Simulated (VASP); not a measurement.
# LaN (P6_3mc) in VASP: further runs, part 2 of 2

VASP 6.6.1.

### Step 3. Single point, LDA

This run uses another cell than the first one, of 20.20 Å³/atom, 1.078 times its volume.

File INCAR:

```
PREC = Accurate
ENCUT = 520
EDIFF = 1E-6
ISMEAR = 0
SIGMA = 0.02
LREAL = False
LASPH = True
NELM = 100
ALGO = Normal
ISIF = 2
LWAVE = False
LCHARG = True
GGA = CA
LELF = True
LVHAR = True
NBANDS = 24
```

File KPOINTS:

```
Automatic mesh
0
Gamma
  9 9 6
```

File POSCAR:

```
LaN
1.0
    4.0922519122     -0.0000002856      0.0000000000
   -2.0461257088      3.5439942574      0.0000000000
    0.0000000000      0.0000000000      5.5717481265
La N
2 2
Direct
    0.3333333333      0.6666666667      0.9877866392
    0.6666666667      0.3333333333      0.4877866392
    0.3333333333      0.6666666667      0.4222133608
    0.6666666667      0.3333333333      0.9222133608
```

Potentials or basis: VASP PAW LDA potentials, release 64 (La, N).

Run with:

```sh
$ cat potpaw_LDA.64/La/POTCAR potpaw_LDA.64/N/POTCAR > POTCAR
$ mpirun -np 1 vasp_std > vasp.out
```

OUTCAR:

```text
PREC = Accurate
   ENCUT = 520
   EDIFF = 1E-6
   ISMEAR = 0
   LREAL = False
   LASPH = True
   NELM = 100
   ISIF = 2
   GGA = CA

 ion  position               nearest neighbor table
   1  0.333  0.667  0.988-   4 2.39   4 2.39   4 2.39   3 2.42   2 3.65   2 3.65   2 3.65   2 3.65
                             2 3.65   2 3.65
   2  0.667  0.333  0.488-   3 2.39   3 2.39   3 2.39   4 2.42   1 3.65   1 3.65   1 3.65   1 3.65
                             1 3.65   1 3.65
   3  0.333  0.667  0.422-   2 2.39   2 2.39   2 2.39   1 2.42
   4  0.667  0.333  0.922-   1 2.39   1 2.39   1 2.39   2 2.42

  LATTYP: Found a hexagonal cell.
 ALAT       =     4.0922519122
 C/A-ratio  =     1.3615359577

  Lattice vectors:

 A1 = (   4.0922519122,  -0.0000002856,   0.0000000000)
 A2 = (  -2.0461257088,   3.5439942574,   0.0000000000)
 A3 = (   0.0000000000,   0.0000000000,   5.5717481265)

Analysis of symmetry for initial positions (statically):
=====================================================================
 Subroutine PRICEL returns:
 Original cell was already a primitive cell.

[... 170 lines left out ...]
  ext. energy  EPLUGINS =         0.00000000
  ---------------------------------------------------
  free energy    TOTEN  =       -34.77045016 eV

  energy without entropy =      -34.77045016  energy(sigma->0) =      -34.77045016

 E-fermi :   7.3035     XC(G=0): -10.3393

 val. band max:        7.1270985029   @ k =   0.3333   0.3333   0.0000
 cond. band min:       8.0502795293   @ k =   0.0000   0.0000   0.0000
 fundamental gap:      0.9231810264
 Fermi energy:         7.3034814703

 k-point     1 :       0.0000    0.0000    0.0000
  band No.  band energies     occupation
      1     -24.0139      2.00000
      2     -23.6781      2.00000
      3      -9.1133      2.00000
      4      -7.7742      2.00000
      5      -7.7742      2.00000
      6      -7.3410      2.00000
[... 637 lines left out ...]
     23      10.6556      0.00000
     24      10.6557      0.00000

 [... further k-points ...]
[... 5 lines left out ...]
  --------------------------------------------------------------------------------------
  -------------------------------------------------------------------------------------
  Total        1.4950032      1.4950032      1.4898450     -0.0000000      0.0000000      0.0000000
  in kB       29.6418892     29.6418892     29.5396149     -0.0000000      0.0000000      0.0000000
  external PRESSURE =      29.6077978 kB  Pullay stress =       0.0000000 kB

 VOLUME and BASIS-vectors are now :
 -----------------------------------------------------------------------------
  energy-cutoff  :      520.00
  volume of cell :       80.81
      direct lattice vectors                 reciprocal lattice vectors
     4.092251912 -0.000000286  0.000000000     0.244364243  0.141083739  0.000000000
    -2.046125709  3.543994257  0.000000000     0.000000020  0.282167511  0.000000000
     0.000000000  0.000000000  5.571748127     0.000000000  0.000000000  0.179476885

 POSITION                                       TOTAL-FORCE (eV/Angst)
 -----------------------------------------------------------------------------------
      0.00000      2.36266      5.50370        -0.000000      0.000000     -0.002761
      2.04613      1.18133      2.71782         0.000000     -0.000000     -0.002761
      0.00000      2.36266      2.35247        -0.000000     -0.000000      0.002761
      2.04613      1.18133      5.13834        -0.000000      0.000000      0.002761
 -----------------------------------------------------------------------------------
    total drift:                               -0.000000      0.000000      0.000198

  FREE ENERGIE OF THE ION-ELECTRON SYSTEM (eV)
  ---------------------------------------------------
  free  energy   TOTEN  =       -34.7704501582 eV

  energy  without entropy=      -34.7704501582  energy(sigma->0) =      -34.77045016
```

Run time: 60 s. Hardware: 1 thread of Intel Xeon 6975P-C (Granite Rapids), shared host; peak memory 0.22 GiB.

Results:

```yaml
Free_energy: -34.7705 eV
Pressure: 3.0 GPa
Band_gap_on_the_k_mesh: 0.92 eV, indirect (least direct gap 1.10 eV)
```

Forces in eV/Å, atoms in the order of the input:
```
La   0.000  0.000 -0.003
La   0.000  0.000 -0.003
N    0.000  0.000  0.003
N    0.000  0.000  0.003
```

Caveat: spin-orbit coupling is left out, which moves the levels of the heavy elements; an odd mesh through Γ misses points on the zone boundary, where band edges often lie.

### Step 4. Relaxation of shape and atoms at fixed volume, LDA

This run uses another cell than the first one, of 20.20 Å³/atom, 1.078 times its volume.

File INCAR:

```
PREC     = Accurate       # precision mode
ENCUT    = 600            # plane-wave cutoff, eV
EDIFF    = 1E-6           # SCF threshold, eV
ISMEAR   = 0              # smearing method
SIGMA    = 0.02           # smearing width, eV
LREAL    = F              # projectors in reciprocal space
LASPH    = T              # aspherical terms in the spheres
NELM     = 80             # most SCF steps
ALGO     = Normal         # electronic algorithm
ISIF     = 4              # what is computed and relaxed
LWAVE    = F              # write WAVECAR
LCHARG   = F              # write CHGCAR
GGA      = CA             # functional
IBRION   = 2              # ionic algorithm
NSW      = 80             # ionic steps
EDIFFG   = -0.001         # ionic threshold
```

KPOINTS is that of step 3.

File POSCAR:

```
LaN
1.0
    4.0594334983     -0.0000002833      0.0000000000
   -2.0297165038      3.5155726762      0.0000000000
    0.0000000000      0.0000000000      5.6622016756
La N
2 2
Direct
    0.3333333333      0.6666666667      0.9927336548
    0.6666666667      0.3333333333      0.4927336548
    0.3333333333      0.6666666667      0.4172663452
    0.6666666667      0.3333333333      0.9172663452
```

Run with:

```sh
$ cat potpaw_LDA.64/La/POTCAR potpaw_LDA.64/N/POTCAR > POTCAR
$ mpirun -np 1 vasp_std > vasp.out
```

It took 3.6 min on 1 thread of Intel Xeon 6975P-C (Granite Rapids), shared host; peak memory 0.25 GiB.

The run converged. Its results:

- Free energy: -34.7713 eV
- Energy gained by relaxing: 1.1 meV/atom
- Ionic steps: 12
- Pressure after relaxing: 2.9 GPa
- Band gap on the k mesh: 0.93 eV, indirect (least direct gap 1.10 eV)

The path:
```csv
step,energy change (eV),largest force (eV/Å),pressure (GPa),volume (Å³)
1,0.0000,0.0623,3.42,80.81
2,-0.0007,0.0415,3.39,80.81
3,-0.0018,0.0182,3.24,80.81
4,-0.0023,0.0119,3.22,80.81
5,-0.0034,0.0004,3.14,80.81
6,-0.0043,0.0259,2.99,80.81
7,-0.0044,0.0149,2.95,80.81
8,-0.0044,0.0080,2.93,80.81
9,-0.0044,0.0057,2.88,80.81
10,-0.0044,0.0041,2.91,80.81
11,-0.0044,0.0030,2.91,80.81
12,-0.0044,0.0001,2.89,80.81
```

Final structure:
```
La N
1.0
     4.09590    0.00000    0.00000
    -2.04795    3.54715    0.00000
     0.00000    0.00000    5.56184
La N
2 2
Direct
  0.33333 0.66667 0.98728
  0.66667 0.33333 0.48728
  0.33333 0.66667 0.42272
  0.66667 0.33333 0.92272
```

Levels at points of the mesh, in eV from the valence-band top:
| k point | band 13 | band 14 | band 15 | band 16 | band 17 | band 18 | band 19 | band 20 |
| --- | --- | --- | --- | --- | --- | --- | --- | --- |
| (0.00, 0.00, 0.00) | -2.06 | -2.06 | -1.59 | -0.36 | 0.93 | 2.35 | 2.35 | 3.14 |
| (0.00, 0.00, 0.50) | -2.58 | -2.58 | -2.27 | -2.27 | 2.06 | 2.06 | 3.15 | 3.15 |

Caveat: spin-orbit coupling is left out, which moves the levels of the heavy elements; an odd mesh through Γ misses points on the zone boundary, where band edges often lie. As with any semilocal functional, this LDA gap is likely too small.

### Step 5. Overview

```tsv
task	cell	cutoff (eV)	smearing	gap on the mesh (eV)	pressure (GPa)
single point	P6_3mc, 18.74 Å³/atom	520	gaussian 0.01 eV	0.69	12.8
single point	P6_3mc, 20.2 Å³/atom	520	gaussian 0.02 eV	0.92	3.0
relaxation of shape and atoms at fixed volume	relaxed at fixed volume	600	gaussian 0.02 eV	0.93	2.9
```

Alike in all rows: level LDA; potentials or basis VASP PAW LDA potentials, release 64 (La, N); no spin polarisation; k mesh 9 × 9 × 6.

Caveats: spin-orbit coupling is left out, which moves the levels of the heavy elements; an odd mesh through Γ misses points on the zone boundary, where band edges often lie.

Absolute energies hang on the potentials; compare differences alone.
